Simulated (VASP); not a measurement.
# SnSe: the band gap up a ladder of functionals, part 4 of 7

Which functional reproduces the measured band gap of SnSe, and what does it cost? LASPH is on for some levels and off for others; the table marks which. The start is a cell from a database of measured crystal structures.

VASP 6.6.1, plane waves and PAW; the level of theory is named at each step.

Still holding for the runs below: Spin-orbit coupling is off here; with elements this heavy it splits and shifts levels by tenths of an eV or more.

So far, least gap on mesh and path (eV): step 2 (bands, level LDA, k 2×4×3) 0.478; step 3 (bands, level PBEsol, k 2×4×3) 0.487; step 4 (bands, level PBE, k 2×4×3) 0.548; step 5 (bands, level r2SCAN, k 2×4×3) 0.840; step 6 (bands, level TB-mBJ, k 2×4×3) 0.938.

The database entry behind the starting cell differs from later determinations by our own check (a about 1 % short), so it need not match the best structure at ambient conditions.

### 7. Bands with LAK, k 2×4×3

This step: LAK; plane waves and PAW (Sn_d, Se) (VASP 6.6.1).

LAK is a meta-GGA built to open gaps without exact exchange.

Input file INCAR:

```
SYSTEM = SnSe
PREC = Accurate
ENCUT = 400
EDIFF = 1E-06
NELM = 100
ISMEAR = 0
SIGMA = 0.02
LREAL = .FALSE.
ALGO = Normal
METAGGA = LAK
LASPH = .TRUE.
NBANDS = 61
LORBIT = 11
LWAVE = .FALSE.
LCHARG = .FALSE.
KPAR = 2
NCORE = 4
```

Input file POSCAR:

```
SnSe
1.0
   11.3700000000      0.0000000000      0.0000000000
    0.0000000000      4.1860000000      0.0000000000
    0.0000000000      0.0000000000      4.4390000000
Sn Se
4 4
Direct
    0.1187000000      0.2500000000      0.0988000000
    0.3813000000      0.7500000000      0.5988000000
    0.6187000000      0.2500000000      0.4012000000
    0.8813000000      0.7500000000      0.9012000000
    0.8555000000      0.2500000000      0.4828000000
    0.6445000000      0.7500000000      0.9828000000
    0.3555000000      0.2500000000      0.0172000000
    0.1445000000      0.7500000000      0.5172000000
```

Input file KPOINTS:

```
Automatic mesh
0
Gamma
2 4 3
0 0 0
```

Input file KPOINTS_OPT:

```
Line mode
12
Line-mode
Reciprocal
  0.00000000   0.00000000   0.00000000 GAMMA
  0.00000000   0.50000000   0.00000000 X

  0.00000000   0.50000000   0.00000000 X
  0.00000000   0.50000000   0.50000000 S

  0.00000000   0.50000000   0.50000000 S
  0.00000000   0.00000000   0.50000000 Y

  0.00000000   0.00000000   0.50000000 Y
  0.00000000   0.00000000   0.00000000 GAMMA

  0.00000000   0.00000000   0.00000000 GAMMA
  0.50000000   0.00000000   0.00000000 Z

  0.50000000   0.00000000   0.00000000 Z
  0.50000000   0.50000000   0.00000000 U

  0.50000000   0.50000000   0.00000000 U
  0.50000000   0.50000000   0.50000000 R

  0.50000000   0.50000000   0.50000000 R
  0.50000000   0.00000000   0.50000000 T

  0.50000000   0.00000000   0.50000000 T
  0.50000000   0.00000000   0.00000000 Z

  0.00000000   0.00000000   0.50000000 Y
  0.50000000   0.00000000   0.50000000 T

  0.50000000   0.50000000   0.00000000 U
  0.00000000   0.50000000   0.00000000 X

  0.00000000   0.50000000   0.50000000 S
  0.50000000   0.50000000   0.50000000 R
```

Potentials, in the order of the species: Sn_d and Se (PBE family, release 64).

Command:

```console
$ mpirun -np 8 vasp_std
```

Numbers of over 12 decimals in the logs are rounded to 6 here.

The log of the run:

```text
[... set-up lines as in an earlier step ...]
 entering main loop
       N       E                     dE             d eps       ncg     rms          rms(c)
DAV:   1     0.972063119303E+03    0.97206E+03   -0.30334E+04  1599   0.144E+03
DAV:   2     0.282899987151E+03   -0.68916E+03   -0.64972E+03  1464   0.454E+02
DAV:   3     0.153082092930E+03   -0.12982E+03   -0.12381E+03  1650   0.164E+02
DAV:   4     0.144739089820E+03   -0.83430E+01   -0.82358E+01  1744   0.437E+01
[...]
DAV:  18     0.169853426136E+03   -0.25059E-05   -0.59133E-08   867   0.140E-03    0.410E-04
DAV:  19     0.169853425127E+03   -0.10089E-05   -0.32230E-08   867   0.108E-03    0.192E-04
DAV:  20     0.169853425642E+03    0.51461E-06   -0.98000E-09   867   0.698E-04
   1 F= 0.16985343E+03 E0= 0.16985343E+03  d E =-.262348E-11
 Start KPOINTS_OPT (optional k-point list driver)
k-point batch [1-12\144]
       N       E                     dE             ncg
DAV:   1     0.252393968246E+04   -0.74068E+04     1638
DAV:   2    -0.603900139274E+04   -0.85629E+04     1464
DAV:   3    -0.768635470868E+04   -0.16474E+04     1631
DAV:   4    -0.779195246123E+04   -0.10560E+03     1736
DAV:   5    -0.779475124154E+04   -0.27988E+01     1739
DAV:   6    -0.779486240107E+04   -0.11116E+00     2052
DAV:   7    -0.779486435340E+04   -0.19523E-02     2030
DAV:   8    -0.779486438804E+04   -0.34644E-04     2085
DAV:   9    -0.779486438889E+04   -0.84640E-06     1129
[...]
k-point batch [133-144\144]
       N       E                     dE             ncg
DAV:   1     0.237417298725E+04   -0.25087E+05     1619
DAV:   2    -0.639816751434E+04   -0.87723E+04     1480
DAV:   3    -0.800086395485E+04   -0.16027E+04     1774
DAV:   4    -0.809126462295E+04   -0.90401E+02     1752
DAV:   5    -0.809362349606E+04   -0.23589E+01     1704
DAV:   6    -0.809372933214E+04   -0.10584E+00     2067
DAV:   7    -0.809373052922E+04   -0.11971E-02     1976
DAV:   8    -0.809373056156E+04   -0.32347E-04     2130
DAV:   9    -0.809373056205E+04   -0.48957E-06     1064
```

Elapsed: 2.5 min, on 8 MPI ranks of Intel Xeon 6975P-C (Granite Rapids), shared host; peak memory 1.6 GiB; 20 min of CPU time.

Parts of OUTCAR (step 7):

```text
  Total        9.5230926      5.6123483      6.4698186      0.0000000     -0.0000000      0.0000000
  in kB       72.2177174     42.5608570     49.0634239      0.0000000     -0.0000000      0.0000000
  external PRESSURE =      54.6139994 kB  Pullay stress =       0.0000000 kB

 POSITION                                       TOTAL-FORCE (eV/Angst)
 -----------------------------------------------------------------------------------
      1.34962      1.04650      0.43857         0.009327      0.000000      0.208099
      4.33538      3.13950      2.65807        -0.009327     -0.000000      0.208099
      7.03462      1.04650      1.78093         0.009327      0.000000     -0.208099
     10.02038      3.13950      4.00043        -0.009327     -0.000000     -0.208099
      9.72703      1.04650      2.14315         0.086974     -0.000000      0.235086
      7.32797      3.13950      4.36265        -0.086974      0.000000      0.235086
      4.04203      1.04650      0.07635         0.086974     -0.000000     -0.235086
      1.64297      3.13950      2.29585        -0.086974      0.000000     -0.235086
 -----------------------------------------------------------------------------------
    total drift:                                0.000000      0.000000     -0.000000

  FREE ENERGIE OF THE ION-ELECTRON SYSTEM (eV)
  ---------------------------------------------------
  free  energy   TOTEN  =       169.8534256419 eV

  energy  without entropy=      169.8534256419  energy(sigma->0) =      169.85342564

[... 2 parts as in an earlier step ...]

[... 1 further part left out ...]
[key lines of the parts left out:]
E-fermi :   5.8634
```

At this level the cell is under a pressure of 5.5 GPa, so at these settings it is away from equilibrium.

The electronic bands at the labelled points (eV, zero at the valence-band top; v1 is the highest filled band, c1 the lowest empty one):

```
          point     v4     v3     v2     v1    c1    c2    c3    c4
              Γ  -1.86  -1.16  -0.82  -0.60  1.15  3.41  3.54  3.55
0.45 of the way  -1.68  -0.85  -0.80  -0.33  1.57  1.63  2.88  3.02
              X  -0.99  -0.99  -0.85  -0.85  1.48  1.48  1.97  1.97
0.55 of the way  -2.28  -2.28  -1.08  -1.08  1.97  1.97  3.49  3.50
              S  -2.43  -2.43  -1.58  -1.58  3.21  3.21  3.49  3.49
0.55 of the way  -1.43  -1.43  -0.89  -0.89  1.90  1.90  3.08  3.08
              Y  -0.73  -0.73  -0.17  -0.17  1.65  1.65  1.84  1.84
0.55 of the way  -1.29  -1.23  -0.62  -0.35  1.47  2.03  2.52  2.74
              Γ  -1.86  -1.16  -0.82  -0.60  1.15  3.41  3.54  3.55
0.55 of the way  -1.95  -1.83  -0.76  -0.61  2.04  3.21  3.31  3.64
              Z  -2.15  -2.15  -0.67  -0.67  3.09  3.09  3.23  3.23
0.55 of the way  -1.64  -1.64  -0.50  -0.50  1.85  1.85  2.74  2.74
              U  -1.04  -1.04  -1.04  -1.04  1.93  1.93  1.93  1.93
0.45 of the way  -1.53  -1.53  -1.53  -1.53  2.72  2.72  2.72  2.72
              R  -1.67  -1.67  -1.67  -1.67  3.01  3.01  3.01  3.01
0.45 of the way  -1.88  -1.88  -1.32  -1.32  2.85  2.85  3.69  3.69
              T  -0.58  -0.58  -0.16  -0.16  1.60  1.60  1.90  1.90
0.55 of the way  -1.28  -1.28  -0.74  -0.74  2.51  2.51  2.89  2.89
              Z  -2.15  -2.15  -0.67  -0.67  3.09  3.09  3.23  3.23
      jump to Y  -0.73  -0.73  -0.17  -0.17  1.65  1.65  1.84  1.84
0.55 of the way  -0.63  -0.63  -0.15  -0.15  1.58  1.58  1.87  1.87
              T  -0.58  -0.58  -0.16  -0.16  1.60  1.60  1.90  1.90
      jump to U  -1.04  -1.04  -1.04  -1.04  1.93  1.93  1.93  1.93
0.45 of the way  -1.06  -1.06  -0.93  -0.93  1.65  1.65  2.05  2.05
              X  -0.99  -0.99  -0.85  -0.85  1.48  1.48  1.97  1.97
      jump to S  -2.43  -2.43  -1.58  -1.58  3.21  3.21  3.49  3.49
```

Of the projections kept (Sn, Se), the largest for each band there; the rest of the weight can lie on other orbitals:

```
point       v4       v3       v2       v1       c1       c2       c3       c4
    Γ  Se 0.83  Se 0.52  Se 0.71  Se 0.67  Sn 0.86  Sn 0.73  Sn 0.62  Sn 0.64
    X  Sn 0.55  Sn 0.55  Sn 0.51  Sn 0.51  Sn 0.71  Sn 0.71  Sn 0.64  Sn 0.64
    S  Se 0.54  Se 0.54  Se 0.65  Se 0.65  Sn 0.64  Sn 0.64  Sn 0.51  Sn 0.51
    Y  Se 0.56  Se 0.56  Sn 0.57  Sn 0.57  Sn 0.75  Sn 0.75  Sn 0.83  Sn 0.83
    Γ  Se 0.83  Se 0.52  Se 0.71  Se 0.67  Sn 0.86  Sn 0.73  Sn 0.62  Sn 0.64
    Z  Se 0.80  Se 0.80  Se 0.71  Se 0.71  Sn 0.64  Sn 0.64  Sn 0.72  Sn 0.72
```

The gap is 1.09 eV, indirect. Against LDA that is +0.62 eV; this run took 3.1 times the core time.

### 8. Starting orbitals for the hybrid

This step: PBE; plane waves and PAW (Sn_d, Se) (VASP 6.6.1).

A hybrid converges badly from random orbitals, so a cheap semilocal run writes a WAVECAR on the same mesh first.

Input file INCAR:

```
SYSTEM = SnSe
PREC = Accurate
ENCUT = 400
EDIFF = 1E-05
NELM = 100
ISMEAR = 0
SIGMA = 0.02
LREAL = .FALSE.
ALGO = Normal
GGA = PE
NBANDS = 49
LORBIT = 11
LWAVE = .TRUE.
LCHARG = .FALSE.
KPAR = 2
NCORE = 4
```

POSCAR is that of step 7.

KPOINTS is that of step 7.

Command:

```console
$ mpirun -np 8 vasp_std
```

The log of the run:

```text
[... set-up lines as in an earlier step ...]
 entering main loop
       N       E                     dE             d eps       ncg     rms          rms(c)
DAV:   1     0.795793757266E+03    0.79579E+03   -0.32145E+04  1248   0.181E+03
DAV:   2     0.982346784401E+02   -0.69756E+03   -0.67711E+03  1184   0.530E+02
DAV:   3    -0.257987585354E+02   -0.12403E+03   -0.11836E+03  1420   0.188E+02
DAV:   4    -0.332824860801E+02   -0.74837E+01   -0.73804E+01  1391   0.484E+01
DAV:   5    -0.335179084015E+02   -0.23542E+00   -0.23499E+00  1406   0.905E+00    0.661E+00
DAV:   6    -0.327914306948E+02    0.72648E+00   -0.13233E+00  1635   0.572E+00    0.414E+00
DAV:   7    -0.327820376431E+02    0.93931E-02   -0.59348E-01  1477   0.272E+00    0.152E+00
DAV:   8    -0.327784704556E+02    0.35672E-02   -0.61583E-02  1540   0.159E+00    0.342E-01
DAV:   9    -0.327788139383E+02   -0.34348E-03   -0.75086E-03  1414   0.573E-01    0.105E-01
DAV:  10    -0.327789191735E+02   -0.10524E-03   -0.76674E-04  1466   0.135E-01    0.596E-02
DAV:  11    -0.327789778207E+02   -0.58647E-04   -0.25418E-04  1524   0.946E-02    0.210E-02
DAV:  12    -0.327789637018E+02    0.14119E-04   -0.40944E-05  1178   0.354E-02    0.793E-03
DAV:  13    -0.327789641025E+02   -0.40072E-06   -0.76619E-06   746   0.125E-02
   1 F= -.32778964E+02 E0= -.32778964E+02  d E =-.112754E-11
 writing wavefunctions
```

Wall time 5.4 s (8 MPI ranks); peak memory 1.3 GiB.

From OUTCAR (step 8):

```text
   k-points           NKPTS =     12   k-points in BZ     NKDIM =     12   number of bands    NBANDS=     49

   NELECT =      80.0000    total number of electrons

 E-fermi :   5.6629

 k-point     1 :       0.0000    0.0000    0.0000
  band No.  band energies     occupation
    ...
     36       3.7840      2.00000
     37       4.0011      2.00000
     38       4.4583      2.00000
     39       4.8705      2.00000
     40       5.0391      2.00000
     41       6.3111      0.00000
     42       8.4142      0.00000
     43       8.5614      0.00000
     44       8.5946      0.00000
     45       8.8234      0.00000
    ...

  Total        6.2955140      2.1116326      2.0146921      0.0000000      0.0000000      0.0000000
  in kB       47.7415974     16.0134203     15.2782787      0.0000000      0.0000000      0.0000000
  external PRESSURE =      26.3444321 kB  Pullay stress =       0.0000000 kB

 POSITION                                       TOTAL-FORCE (eV/Angst)
 -----------------------------------------------------------------------------------
      1.34962      1.04650      0.43857        -0.219714      0.000000     -0.003930
      4.33538      3.13950      2.65807         0.219714     -0.000000     -0.003930
      7.03462      1.04650      1.78093        -0.219714      0.000000      0.003930
     10.02038      3.13950      4.00043         0.219714      0.000000      0.003930
      9.72703      1.04650      2.14315         0.332269     -0.000000      0.015999
      7.32797      3.13950      4.36265        -0.332269     -0.000000      0.015999
      4.04203      1.04650      0.07635         0.332269      0.000000     -0.015999
      1.64297      3.13950      2.29585        -0.332269     -0.000000     -0.015999
 -----------------------------------------------------------------------------------
    total drift:                                0.000000      0.000000     -0.000000

  FREE ENERGIE OF THE ION-ELECTRON SYSTEM (eV)
  ---------------------------------------------------
  free  energy   TOTEN  =       -32.7789641025 eV

  energy  without entropy=      -32.7789641025  energy(sigma->0) =      -32.77896410

[... 8 parts as in an earlier step ...]

[... 8 further parts left out ...]
```

The gap is read on the k-mesh alone, so it is an upper bound where the band edges lie off the mesh.

A gap read on the k-mesh alone can miss the band edges.

This step gave:

| Property | Result |
| --- | --- |
| SCF cycles | 13 |
| bands | 49 |
| free energy (TOTEN) | -32.78 eV |
| Fermi energy | 5.663 eV |
| pressure | 2.634 GPa |
| conduction bottom at k | 0, 0, 0 |
| least direct gap at k | 0, 0, 0.3333 |
| gap on the k-mesh | 0.7389 eV |
| least direct gap on the k-mesh | 0.8860 eV |

Force by atom:

```
atom  x (eV/Å)  y (eV/Å)  z (eV/Å)   size
 Sn1    -0.220     0.000    -0.004  0.220
 Sn2     0.220     0.000    -0.004  0.220
 Sn3    -0.220     0.000     0.004  0.220
 Sn4     0.220     0.000     0.004  0.220
 Se5     0.332     0.000     0.016  0.333
 Se6    -0.332     0.000     0.016  0.333
 Se7     0.332     0.000    -0.016  0.333
 Se8    -0.332     0.000    -0.016  0.333
```

### 9. Bands with HSE06, k 2×4×3

This step: HSE06; plane waves and PAW (Sn_d, Se) (VASP 6.6.1).

HSE06 mixes in a quarter of exact exchange at short range, at far higher cost; in semiconductors this cures much of the gap error, while metals seldom gain.

Input file INCAR:

```
SYSTEM = SnSe
PREC = Accurate
ENCUT = 400
EDIFF = 1E-06
NELM = 100
ISMEAR = 0
SIGMA = 0.02
LREAL = .FALSE.
ALGO = Normal
LHFCALC = .TRUE.
AEXX = 0.25
GGA = PE
HFSCREEN = 0.2
LASPH = .TRUE.
NBANDS = 49
PRECFOCK = Fast
LORBIT = 11
LWAVE = .FALSE.
LCHARG = .FALSE.
KPAR = 2
```

POSCAR is that of step 8.

KPOINTS is that of step 8.

Changes to KPOINTS_OPT since step 7:

```diff
@@ -1,3 +1,3 @@
 Line mode
-12
+6
 Line-mode
```

The WAVECAR or CHGCAR of an earlier step is read.

Command:

```console
$ mpirun -np 8 vasp_std
```

The log of the run:

```text
[banner, memory and clock lines left out]
running    8 mpi-ranks, on    1 nodes
[...]
|                                                                             |
|           W    W    AA    RRRRR   N    N  II  N    N   GGGG   !!!           |
|           W    W   A  A   R    R  NN   N  II  NN   N  G    G  !!!           |
|           W    W  A    A  R    R  N N  N  II  N N  N  G       !!!           |
|           W WW W  AAAAAA  RRRRR   N  N N  II  N  N N  G  GGG   !            |
|           WW  WW  A    A  R   R   N   NN  II  N   NN  G    G                |
|           W    W  A    A  R    R  N    N  II  N    N   GGGG   !!!           |
|                                                                             |
|     For optimal performance we recommend to set                             |
|       NCORE = 2 up to number-of-cores-per-socket                            |
|     NCORE specifies how many cores store one orbital (NPAR=cpu/NCORE).      |
|     This setting can greatly improve the performance of VASP for DFT.       |
[...]
DAV:   9    -0.394242420979E+02    0.20418E-05   -0.31852E-06  1164   0.860E-03    0.367E-02
DAV:  10    -0.394242423738E+02   -0.27593E-06   -0.10757E-06   772   0.605E-03
   1 F= -.39424242E+02 E0= -.39424242E+02  d E =-.276384E-16
 Start KPOINTS_OPT (optional k-point list driver)
k-point batch [1-12\72]
       N       E                     dE             ncg
DAV:   1     0.216162367949E+04   -0.14949E+05     1352
DAV:   2    -0.724883144760E+04   -0.94105E+04     1264
DAV:   3    -0.894580766469E+04   -0.16970E+04     1416
DAV:   4    -0.909742652762E+04   -0.15162E+03     1392
[...]
DAV:   8    -0.910368309642E+04   -0.18947E-03     1668
DAV:   9    -0.910368310124E+04   -0.48236E-05     1044
DAV:  10    -0.910368310156E+04   -0.31485E-06      876
[...]
k-point batch [61-72\72]
       N       E                     dE             ncg
DAV:   1     0.208133626149E+04   -0.21854E+05     1324
DAV:   2    -0.733542871404E+04   -0.94168E+04     1264
DAV:   3    -0.902950126595E+04   -0.16941E+04     1436
DAV:   4    -0.917518692708E+04   -0.14569E+03     1416
[...]
DAV:   8    -0.918073173047E+04   -0.23931E-03     1644
DAV:   9    -0.918073174010E+04   -0.96343E-05     1056
DAV:  10    -0.918073174046E+04   -0.35662E-06      844
```

Elapsed: 25 min, on 8 MPI ranks; peak memory 3.1 GiB.

From OUTCAR (step 9):

```text
 POSITION                                       TOTAL-FORCE (eV/Angst)
 -----------------------------------------------------------------------------------
      1.34962      1.04650      0.43857        -0.017994      0.000000      0.129938
      4.33538      3.13950      2.65807         0.017994     -0.000000      0.129938
      7.03462      1.04650      1.78093        -0.017994      0.000000     -0.129938
     10.02038      3.13950      4.00043         0.017994     -0.000000     -0.129938
      9.72703      1.04650      2.14315         0.140898     -0.000000      0.149806
      7.32797      3.13950      4.36265        -0.140898      0.000000      0.149806
      4.04203      1.04650      0.07635         0.140898     -0.000000     -0.149806
      1.64297      3.13950      2.29585        -0.140898     -0.000000     -0.149806
 -----------------------------------------------------------------------------------
    total drift:                                0.000154      0.000008     -0.000067

  FREE ENERGIE OF THE ION-ELECTRON SYSTEM (eV)
  ---------------------------------------------------
  free  energy   TOTEN  =       -39.4242423738 eV

  energy  without entropy=      -39.4242423738  energy(sigma->0) =      -39.42424237

[... 1 part as in an earlier step ...]

[... 2 further parts left out ...]
[key lines of the parts left out:]
E-fermi :   5.3697
```

The k-mesh is coarse for exact exchange; levels may shift by about 0.1 eV on a finer one.

Electronic bands along the path, in eV, zero at the valence-band top; v1 is the highest filled band, c1 the lowest empty one:

```
          point     v4     v3     v2     v1    c1    c2    c3    c4
              Γ  -1.84  -1.24  -0.85  -0.63  1.20  3.49  3.56  3.57
0.40 of the way  -1.78  -0.84  -0.82  -0.49  1.54  1.94  3.23  3.44
              X  -1.07  -1.07  -0.88  -0.88  1.46  1.46  1.96  1.96
0.40 of the way  -1.99  -1.99  -0.82  -0.82  1.50  1.50  2.96  2.96
              S  -2.60  -2.60  -1.68  -1.68  3.37  3.37  3.69  3.69
0.40 of the way  -2.04  -2.04  -1.23  -1.23  2.28  2.28  4.07  4.07
              Y  -0.83  -0.83  -0.21  -0.21  1.66  1.66  2.04  2.04
0.40 of the way  -1.42  -0.75  -0.70  -0.05  1.50  1.84  2.22  2.31
              Γ  -1.84  -1.24  -0.85  -0.63  1.20  3.49  3.56  3.57
0.60 of the way  -2.07  -1.96  -0.77  -0.64  2.31  3.18  3.27  3.81
              Z  -2.16  -2.16  -0.69  -0.69  3.12  3.12  3.37  3.37
0.40 of the way  -1.85  -1.85  -0.57  -0.57  2.51  2.51  3.29  3.29
              U  -1.11  -1.11  -1.11  -1.11  1.96  1.96  1.96  1.96
0.40 of the way  -1.52  -1.52  -1.52  -1.52  2.60  2.60  2.60  2.60
              R  -1.74  -1.74  -1.74  -1.74  3.08  3.08  3.08  3.08
0.40 of the way  -2.00  -2.00  -1.48  -1.48  2.97  2.97  3.88  3.88
              T  -0.60  -0.60  -0.21  -0.21  1.63  1.63  2.11  2.11
0.40 of the way  -1.22  -1.22  -0.53  -0.53  2.17  2.17  2.68  2.68
              Z  -2.16  -2.16  -0.69  -0.69  3.12  3.12  3.37  3.37
      jump to Y  -0.83  -0.83  -0.21  -0.21  1.66  1.66  2.04  2.04
0.60 of the way  -0.66  -0.66  -0.20  -0.20  1.59  1.59  2.09  2.09
              T  -0.60  -0.60  -0.21  -0.21  1.63  1.63  2.11  2.11
      jump to U  -1.11  -1.11  -1.11  -1.11  1.96  1.96  1.96  1.96
0.40 of the way  -1.16  -1.16  -0.99  -0.99  1.69  1.69  2.09  2.09
              X  -1.07  -1.07  -0.88  -0.88  1.46  1.46  1.96  1.96
      jump to S  -2.60  -2.60  -1.68  -1.68  3.37  3.37  3.69  3.69
```

Of the projections kept (Sn, Se), the largest for each band there; the rest of the weight can lie on other orbitals:

```
point       v4       v3       v2       v1       c1       c2       c3       c4
    Γ  Se 0.84  Se 0.53  Se 0.72  Se 0.68  Sn 0.86  Sn 0.71  Sn 0.62  Sn 0.60
    X  Sn 0.52  Sn 0.52  Sn 0.51  Sn 0.51  Sn 0.70  Sn 0.70  Sn 0.62  Sn 0.62
    S  Se 0.54  Se 0.54  Se 0.65  Se 0.65  Sn 0.64  Sn 0.64  Sn 0.50  Sn 0.50
    Y  Se 0.53  Se 0.53  Sn 0.57  Sn 0.57  Sn 0.73  Sn 0.73  Sn 0.84  Sn 0.84
    Γ  Se 0.84  Se 0.53  Se 0.72  Se 0.68  Sn 0.86  Sn 0.71  Sn 0.62  Sn 0.60
    Z  Se 0.81  Se 0.81  Se 0.71  Se 0.71  Sn 0.63  Sn 0.63  Sn 0.69  Sn 0.69
```

The gap is 1.04 eV, indirect. Against LDA that is +0.56 eV; this run took 32 times the core time, on fewer points of the path.

[end of part 4 of 7]

[Lines on the potential files, build, host, timing and source positions are cut from VASP's logs without a mark.]

[Logs are printed without paths, hosts, clocks, repeated set-up lines and the standing remarks that a program may print on its own settings, such as how far it seeks lower states.]

[Hosts, paths, dates, database ids (printed as entryN), source tags and the programs' standing remarks are cut or masked in the printed files.]

[A measured line is paired with the nearest computed mode of its activity, which favours agreement.]

[In band tables of VASP the shares of atoms and orbitals are scaled to a sum of 1 inside the atoms' spheres.]
